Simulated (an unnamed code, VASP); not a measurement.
# Cross-check of Al2ZnS4 between VASP and the unnamed code, part 2 of 2

Wanted: the spread between two codes on one cell, functional and k mesh.

VASP 6.6.1 and the unnamed code.

So far: Set-up; VASP: band structure, PBEsol.

### 3. The unnamed code: band structure, PBEsol

Level of this step: the unnamed code beside VASP: Kohn-Sham DFT, plane waves, PBEsol (unnamed code).

The unnamed code runs on its default PAW (the set named soft_2) files.

The same cell, functional, mesh and smearing now go to the unnamed code, which takes its cutoff from its data sets.

File input.yaml:

```yaml
crystal:
  lattice:
    - [3.684873572, 0.0, 0.0]
    - [-1.842436786, 3.191194123, 0.0]
    - [0.0, 0.0, 23.9971466328]
  atoms:
    - { symbol: S, position: [0.0, 0.0, 0.6877466542] }
    - { symbol: S, position: [0.666666667, 0.333333333, 0.5570276422] }
    - { symbol: S, position: [0.0, 0.0, 0.4518161243] }
    - { symbol: S, position: [0.666666667, 0.333333333, 0.3157566458] }
    - { symbol: Al, position: [0.666666667, 0.333333333, 0.6488249233] }
    - { symbol: Al, position: [0.333333333, 0.666666667, 0.4974146759] }
    - { symbol: Zn, position: [0.0, 0.0, 0.3401673162] }
hamiltonian:
  xc: pbesol
  pseudopotentials: { kind: paw }
kpoints:
  mp_grid: { grid: [9, 9, 1] }
  band_path:
    path:
      - [0.0, 0.0, 0.0]
      - [0.03846, 0.0, 0.0]
      - [0.07692, 0.0, 0.0]
      - [0.15385, 0.0, 0.0]
      - [0.19231, 0.0, 0.0]
      - [0.26923, 0.0, 0.0]
      - [0.30769, 0.0, 0.0]
      - [0.34615, 0.0, 0.0]
      - [0.42308, 0.0, 0.0]
      - [0.46154, 0.0, 0.0]
      - [0.5, 0.0, 0.0]
      - [0.48718, 0.02564, 0.0]
      - [0.47436, 0.05128, 0.0]
      - [0.44872, 0.10256, 0.0]
      - [0.4359, 0.12821, 0.0]
      - [0.41026, 0.17949, 0.0]
      - [0.39744, 0.20513, 0.0]
      - [0.37179, 0.25641, 0.0]
      - [0.35897, 0.28205, 0.0]
      - [0.34615, 0.30769, 0.0]
      - [0.33333, 0.33333, 0.0]
      - [0.30769, 0.30769, 0.0]
      - [0.25641, 0.25641, 0.0]
      - [0.23077, 0.23077, 0.0]
      - [0.20513, 0.20513, 0.0]
      - [0.15385, 0.15385, 0.0]
      - [0.12821, 0.12821, 0.0]
      - [0.07692, 0.07692, 0.0]
      - [0.05128, 0.05128, 0.0]
      - [0.0, 0.0, 0.0]
    npoints: 1
scf:
  occupations: { method: gaussian, width: 0.05 }
  n_extra_bands: 9
efield:
  axis: 3
  dipole_correction: true
  ramp_width: 0.04
output:
  forces: true
  eigenvalues: true
```

Command:

```console
$ dft run input.yaml --threads 4 --pin off --max-ram 9216MiB --backend cpu --events-out ev --progress --plain --runs-dir out
```

Numbers of over 12 decimals in the logs are rounded to 6 here.

The log of the run:

```text
scf.n_extra_bands = 9 over 21 filled bands (N_el = 42.0): the run solves 30 bands
Engine: dft, aarch64-unknown-linux-gnu
Pseudopotentials: kind: paw
Pseudopotential: S, paw, valence charge 6, recommended cutoff 420 eV (normal), S.paw
Pseudopotential: Al, paw, valence charge 3, recommended cutoff 420 eV (normal), Al.paw
Pseudopotential: Zn, paw, valence charge 12, recommended cutoff 420 eV (normal), Zn.paw
Functional definition: PBEsol
  exchange = pbesol_x
  correlation = pbesol_c
Crystal: 7 atoms, lattice volume = 282.186 Å³
Basis set: ecut = 420 eV, 5517 PW (Γ), exchange–correlation on 50×50×324 points (8 copies of the dense FFT grid, shifted against one another)
Bands: 30, of which v1, the nominal top of the filled ones, is band 21 counted from 1 (20 counted from 0)
Symmetry: 6 space group operations
Space group: P3m1 (ITA 156), of the structure as read, at distance tolerance 6.6e-5 Å
k-points: 12 of 81 (time reversal used)
Non-local potential: S, projectors of the file, l = 0: 2, l = 1: 2, l = 2: 2
Non-local potential: Al, projectors of the file, l = 0: 2, l = 1: 2, l = 2: 1
Non-local potential: Zn, projectors of the file, l = 0: 2, l = 1: 2, l = 2: 3, l = 3: 1
PAW form: soft (Blöchl's): semilocal exchange-correlation on the pseudo side does not see the compensation charge
PAW frozen core: S, regenerated for the run's functional, and the local potential with it (the file was generated under x = pbe(κ = 0.804, μ = 0.219515), c = pbe(β = 0.066725))
PAW frozen core: Al, regenerated for the run's functional, and the local potential with it (the file was generated under x = pbe(κ = 0.804, μ = 0.219515), c = pbe(β = 0.066725))
PAW frozen core: Zn, regenerated for the run's functional, and the local potential with it (the file was generated under x = pbe(κ = 0.804, μ = 0.219515), c = pbe(β = 0.066725))
PAW one-centre angular grid: S, 110 points (default); XC on 64 Gauss nodes
PAW one-centre angular grid: Al, 110 points (default); XC on 64 Gauss nodes
PAW one-centre angular grid: Zn, 590 points (default); XC on 64 Gauss nodes
Initial density: superposition of atomic densities (neutral atoms: chi_scale 0, normalization atom), corrected by the library's trained network
Initial wavefunctions: pseudopotential atomic-orbital guess
Functional: x = pbesol(κ = 0.804, μ = 0.123457), c = pbesol(β = 0.046)
SCF iter   1: F=—  HF=-7875.880096 eV  |F-HF|=—  |Δ(HF+E_count)|=         —  Δρ=3.50e-3  dr2=8.73e-1  ethr=1.77e-3  p=0.148 e·Å  D=9.49e-2 V/Å  ΔV_dip=-2.28 eV  dr2_dipole=4.80e-1  V_vac-E_F(+/−)=3.80/6.08 eV  ⟨swp⟩=10.2  Hψ=2392  notcnv=0  defer=7
efield: sawtooth ramp at fractional position 0.9818 (placed from the atoms, in the widest stretch of the axis that holds none; the zero of the levels goes with the place), width 0.0400; the density the first Hamiltonian is built on has a dipole p = 0.148 e·Å; the dipole correction subtracts the counter field D = 9.49e-2 V/Å, which shifts the + side's vacuum level by -2.28 eV against the − side's; the planar-averaged density in the ramp window peaks in size at 3.1e-5 e/Å³
preconditioner: auto → Resta (q_TF=auto, 1.986 Å⁻¹)  ε∞=3.0  [insulator: Δε(μ)=0.775 eV  Ē_g=10.122 eV  σ=0.050 eV  W_gap=1.00  n_scr=20 (ndim 8)  ℏωp=14.3 eV  f_vac=0.483  D(μ)=0.00/eV (n_scr^D=0)  ε∞_Penn≈3.0  vacuum switching on, ρ_ref=7.4e-3 e/Å³]
SCF iter   2: F=—  HF=-7876.640552 eV  |F-HF|=—  |Δ(HF+E_count)|=   7.60e-1  Δρ=2.46e-2  dr2=4.89e1  ethr=1.77e-3  p=0.353 e·Å  D=2.27e-1 V/Å  ΔV_dip=-5.44 eV  dr2_dipole=3.08e1  V_vac-E_F(+/−)=2.03/7.47 eV  ⟨swp⟩=3.0  Hψ=569  notcnv=0  defer=38  recentre
preconditioner: auto → LDOS  [insulator: Δε(μ)=0.059 eV  Ē_g=9.257 eV  σ=0.050 eV  W_gap=0.57  n_scr=20 (ndim 8)  ℏωp=14.3 eV  f_vac=0.483  D(μ)=6.14/eV (n_scr^D=20)  ε∞_Penn≈3.4  β→1.0]
SCF iter   3: F=—  HF=-7875.859116 eV  |F-HF|=—  |Δ(HF+E_count)|=   7.81e-1  Δρ=3.04e-3  dr2=7.49e-1  ethr=1.77e-3  p=0.154 e·Å  D=9.88e-2 V/Å  ΔV_dip=-2.37 eV  dr2_dipole=4.23e-1  V_vac-E_F(+/−)=3.74/6.11 eV  ⟨swp⟩=2.8  Hψ=533  notcnv=0  defer=20
SCF iter   4: F=—  HF=-7875.808378 eV  |F-HF|=—  |Δ(HF+E_count)|=   5.07e-2  Δρ=2.41e-3  dr2=5.48e-1  ethr=1.77e-3  p=0.177 e·Å  D=1.13e-1 V/Å  ΔV_dip=-2.72 eV  dr2_dipole=3.10e-1  V_vac-E_F(+/−)=3.50/6.23 eV  ⟨swp⟩=1.3  Hψ=466  notcnv=0  defer=13
SCF iter   5: F=—  HF=-7875.756937 eV  |F-HF|=—  |Δ(HF+E_count)|=   5.14e-2  Δρ=1.06e-3  dr2=5.87e-2  ethr=1.30e-3  p=0.210 e·Å  D=1.34e-1 V/Å  ΔV_dip=-3.23 eV  dr2_dipole=3.10e-2  V_vac-E_F(+/−)=3.30/6.53 eV  ⟨swp⟩=1.9  Hψ=343  notcnv=0  defer=17
SCF iter   6: F=—  HF=-7875.781525 eV  |F-HF|=—  |Δ(HF+E_count)|=   2.46e-2  Δρ=2.87e-3  dr2=5.30e-1  ethr=1.40e-4  p=0.237 e·Å  D=1.52e-1 V/Å  ΔV_dip=-3.65 eV  dr2_dipole=3.20e-1  V_vac-E_F(+/−)=2.98/6.63 eV  ⟨swp⟩=2.3  Hψ=522  notcnv=0  defer=40  recentre
SCF iter   7: F=—  HF=-7875.773478 eV  |F-HF|=—  |Δ(HF+E_count)|=   8.05e-3  Δρ=2.62e-3  dr2=3.44e-1  ethr=1.40e-4  p=0.198 e·Å  D=1.27e-1 V/Å  ΔV_dip=-3.05 eV  dr2_dipole=1.93e-1  V_vac-E_F(+/−)=3.37/6.42 eV  ⟨swp⟩=2.8  Hψ=469  notcnv=0  defer=40
SCF iter   8: F=—  HF=-7875.754677 eV  |F-HF|=—  |Δ(HF+E_count)|=   1.88e-2  Δρ=2.67e-4  dr2=5.94e-4  ethr=1.40e-4  p=0.215 e·Å  D=1.38e-1 V/Å  ΔV_dip=-3.30 eV  dr2_dipole=1.07e-4  V_vac-E_F(+/−)=3.29/6.59 eV  ⟨swp⟩=1.5  Hψ=464  notcnv=0  defer=39
SCF iter   9: F=—  HF=-7875.754656 eV  |F-HF|=—  |Δ(HF+E_count)|=   2.13e-5  Δρ=1.26e-4  dr2=1.66e-4  ethr=1.41e-6  p=0.215 e·Å  D=1.38e-1 V/Å  ΔV_dip=-3.31 eV  dr2_dipole=6.33e-5  V_vac-E_F(+/−)=3.28/6.59 eV  ⟨swp⟩=2.0  Hψ=535  notcnv=0  defer=39
SCF iter  10: F=—  HF=-7875.754658 eV  |F-HF|=—  |Δ(HF+E_count)|=   2.25e-6  Δρ=8.96e-5  dr2=6.25e-4  ethr=3.96e-7  p=0.215 e·Å  D=1.38e-1 V/Å  ΔV_dip=-3.30 eV  dr2_dipole=3.51e-4  V_vac-E_F(+/−)=3.28/6.58 eV  ⟨swp⟩=2.2  Hψ=408  notcnv=0  defer=39  recentre
SCF iter  11: F=—  HF=-7875.754659 eV  |F-HF|=—  |Δ(HF+E_count)|=   1.04e-6  Δρ=9.52e-5  dr2=5.75e-4  ethr=3.96e-7  p=0.214 e·Å  D=1.37e-1 V/Å  ΔV_dip=-3.29 eV  dr2_dipole=3.43e-4  V_vac-E_F(+/−)=3.28/6.58 eV  ⟨swp⟩=1.0  Hψ=319  notcnv=0  defer=39
SCF iter  12: F=—  HF=-7875.754652 eV  |F-HF|=—  |Δ(HF+E_count)|=   7.24e-6  Δρ=7.05e-5  dr2=2.72e-4  ethr=3.96e-7  p=0.215 e·Å  D=1.38e-1 V/Å  ΔV_dip=-3.30 eV  dr2_dipole=1.58e-4  V_vac-E_F(+/−)=3.28/6.58 eV  ⟨swp⟩=1.0  Hψ=319  notcnv=0  defer=39
SCF iter  13: F=—  HF=-7875.754649 eV  |F-HF|=—  |Δ(HF+E_count)|=   2.72e-6  Δρ=3.24e-5  dr2=7.07e-5  ethr=3.96e-7  p=0.215 e·Å  D=1.38e-1 V/Å  ΔV_dip=-3.30 eV  dr2_dipole=4.16e-5  V_vac-E_F(+/−)=3.28/6.58 eV  ⟨swp⟩=1.0  Hψ=319  notcnv=0  defer=39
SCF iter  14: F=—  HF=-7875.754763 eV  |F-HF|=—  |Δ(HF+E_count)|=   1.14e-4  Δρ=3.80e-6  dr2=4.52e-8  ethr=2.38e-10  p=0.214 e·Å  D=1.37e-1 V/Å  ΔV_dip=-3.30 eV  dr2_dipole=5.07e-9  V_vac-E_F(+/−)=3.28/6.58 eV  ⟨swp⟩=16.9  Hψ=2352  notcnv=0
SCF iter  15: F=—  HF=-7875.754763 eV  |F-HF|=—  |Δ(HF+E_count)|=   6.39e-8  Δρ=4.45e-6  dr2=1.27e-6  ethr=1.08e-10  p=0.214 e·Å  D=1.37e-1 V/Å  ΔV_dip=-3.30 eV  dr2_dipole=7.49e-7  V_vac-E_F(+/−)=3.28/6.58 eV  ⟨swp⟩=2.0  Hψ=534  notcnv=0  recentre
SCF iter  16: F=-7875.754763 eV  HF=-7875.754763 eV  |F-HF|=5.07e-9  |Δ(HF+E_count)|=   1.28e-8  Δρ=6.91e-7  dr2=2.12e-9  ethr=1.08e-10  p=0.214 e·Å  D=1.37e-1 V/Å  ΔV_dip=-3.30 eV  dr2_dipole=2.21e-10  V_vac-E_F(+/−)=3.28/6.58 eV  ⟨swp⟩=4.8  Hψ=1280  notcnv=0
SCF 1 converged in 16 iterations: F = -7875.754763 eV  dr2 = 2.12e-9
  greatest PAW one-centre occupation: 0.983 electrons in one spin orbital (limit 2), on the Zn atom at site 6 (counted from 0), in its partial waves of l = 2
NSCF: frozen V_eff on 30 k-points
efield: sawtooth ramp at fractional position 0.9818 (kept from the solve that this one continues, or follows in the run), width 0.0400; the density the first Hamiltonian is built on has a dipole p = 0.214 e·Å; the dipole correction subtracts the counter field D = 1.37e-1 V/Å, which shifts the + side's vacuum level by -3.30 eV against the − side's; the planar-averaged density in the ramp window peaks in size at 2.5e-6 e/Å³
SCF converged after 16 iterations
Free energy (F): -7875.754763 eV
Harris-Foulkes:  -7875.754763 eV  (|F-HF|=5.07e-9)
Internal energy: -7875.751066 eV  (E = F + TS)
E sigma→0 (E₀):  -7875.752915 eV
Entropy (-TS):   -0.003697 eV (-0.528 meV/atom)
Fermi energy:    0.793855 eV
Dipole field:    D = 0.137473 V/Å  (p = 0.214383 e·Å, saw-weighted, corrected)
Work function:   Φ+ = 3.2799 eV   Φ− = 6.5788 eV
Levels:          The Fermi level and band energies are counted from a zero that moves with the ramp; work functions are not
--- Per-component energies (eV) ---
  E_band       = -242.242955
  E_kinetic    = 606.020055
  E_local      = -18136.332236  (includes V_loc(G=0)·N_el)
  E_nonlocal   = 747.685606
  E_hartree    = 8708.463656
  E_xc         = -599.641278
  E_vxc        = -461.236744  (∫ρ·V_xc dr)
  E_paw        = -5035.188654  (= ΣΔE_a)
  E_vpaw       = -420.217650  (= ΣTr[D̂ρ^β])
  E_aug_tail   = -0.000361  (compensation charges beyond the density's cutoff)
  E_efield     = 0.014736  (sawtooth field / dipole correction)
  E_vefield    = 4.907839  (∫n·V_field dr)
  E_ewald      = 5832.143978
  E_core_change = 1.083430  (= ΣΔE_core)
  E_smearing   = -0.003697  (= −TS)
  E_closure    = -0.000000  (closes the sum)
  Σ components = -7875.754763   (vs F -7875.754763, Δ=0.00e0)
--- Forces (eV/Å), atoms counted from 1 ---
  atom   1  S      0.00000000     0.00000000    -0.01649966
  atom   2  S      0.00000000     0.00000000     0.00713087
  atom   3  S      0.00000000    -0.00000000    -0.00630257
  atom   4  S      0.00000000    -0.00000000     0.02460731
  atom   5  Al     0.00000000    -0.00000000    -0.00516878
  atom   6  Al     0.00000000     0.00000000    -0.00117736
  atom   7  Zn     0.00000000     0.00000000    -0.00257450
  max |Σ_I F_I| component: 1.53e-5 eV/Å
--- Band table (eV; the first three rows and the last of 12) ---
  k-point 0: bands = [... 17 lower, -1.8056, -0.5724, 0.9396, 0.9913, 0.9913, 2.3082, 2.7806, 3.4420, ... 5 higher]
  k-point 1: bands = [... 17 lower, -1.7262, -0.4600, 0.2142, 0.7695, 1.5077, 2.6977, 2.9799, 3.4434, ... 5 higher]
  k-point 2: bands = [... 17 lower, -1.7582, -1.1635, -0.3042, 0.2685, 1.6548, 2.3485, 3.1142, 4.1102, ... 5 higher]
  k-point 11: bands = [... 17 lower, -3.1584, -2.3575, -1.7205, 0.1826, 1.5879, 2.9794, 4.0077, 4.1016, ... 5 higher]
```

Elapsed: 8 s, on 4 threads of Arm Neoverse V1, shared host; peak memory 0.57 GiB.

In the SCF lines HF is the Harris–Foulkes energy and dr2 the Hartree energy of the density residual, in eV; the loop may stop once dr2 is under the threshold and the program's other checks hold. Hψ counts applications of the Hamiltonian.

### 4. Side by side

Known differences besides the potentials themselves: the cutoff is 420 eV in the unnamed code and 300 eV in VASP (PREC = Normal); the unnamed code makes its cores anew for this functional, VASP keeps those of its PBE data sets; VASP leaves aspherical gradient terms in its spheres out (LASPH is not set), the unnamed code keeps them. Total energies have different zeros and are not compared.

Both answers:

| quantity | unnamed code | VASP | difference |
| --- | --- | --- | --- |
| work function, lower of the two faces (eV) | 3.28 | 3.25 | +0.03 |
| work function, higher of the two faces (eV) | 6.58 | 6.56 | +0.02 |

At this near-relaxed geometry the largest component of a force difference is 18 meV/Å. Levels from 3 eV below to 2 eV above the Fermi level differ by 8 meV r.m.s. and 14 meV at most; each VASP level is matched to the nearest of the unnamed code, which flatters the figure a little. VASP's log warns that it found no field-free region in the vacuum, so its work functions are uncertain.

### 5. Results

```yaml
r_m_s_difference_of_levels_near_the_fermi_level_band_structure_pbesol: 7.6 meV
r_m_s_force_difference_band_structure_pbesol: 6.0 meV/Å
```

What this shows: The r.m.s. force difference is 6.0 meV/Å (band structure, PBEsol), within the 12 meV/Å picked in this series as the mark of a large difference. How closely two codes agree says nothing of how well the functional describes the real material.

[Lines on the potential files, build, host, timing and source positions are cut from VASP's logs without a mark.]

[Logs are printed without paths, hosts, clocks, repeated set-up lines and the standing remarks that a program may print on its own settings, such as how far it seeks lower states.]

[Hosts, paths, dates, database ids (printed as entryN), source tags and the programs' standing remarks are cut or masked in the printed files.]
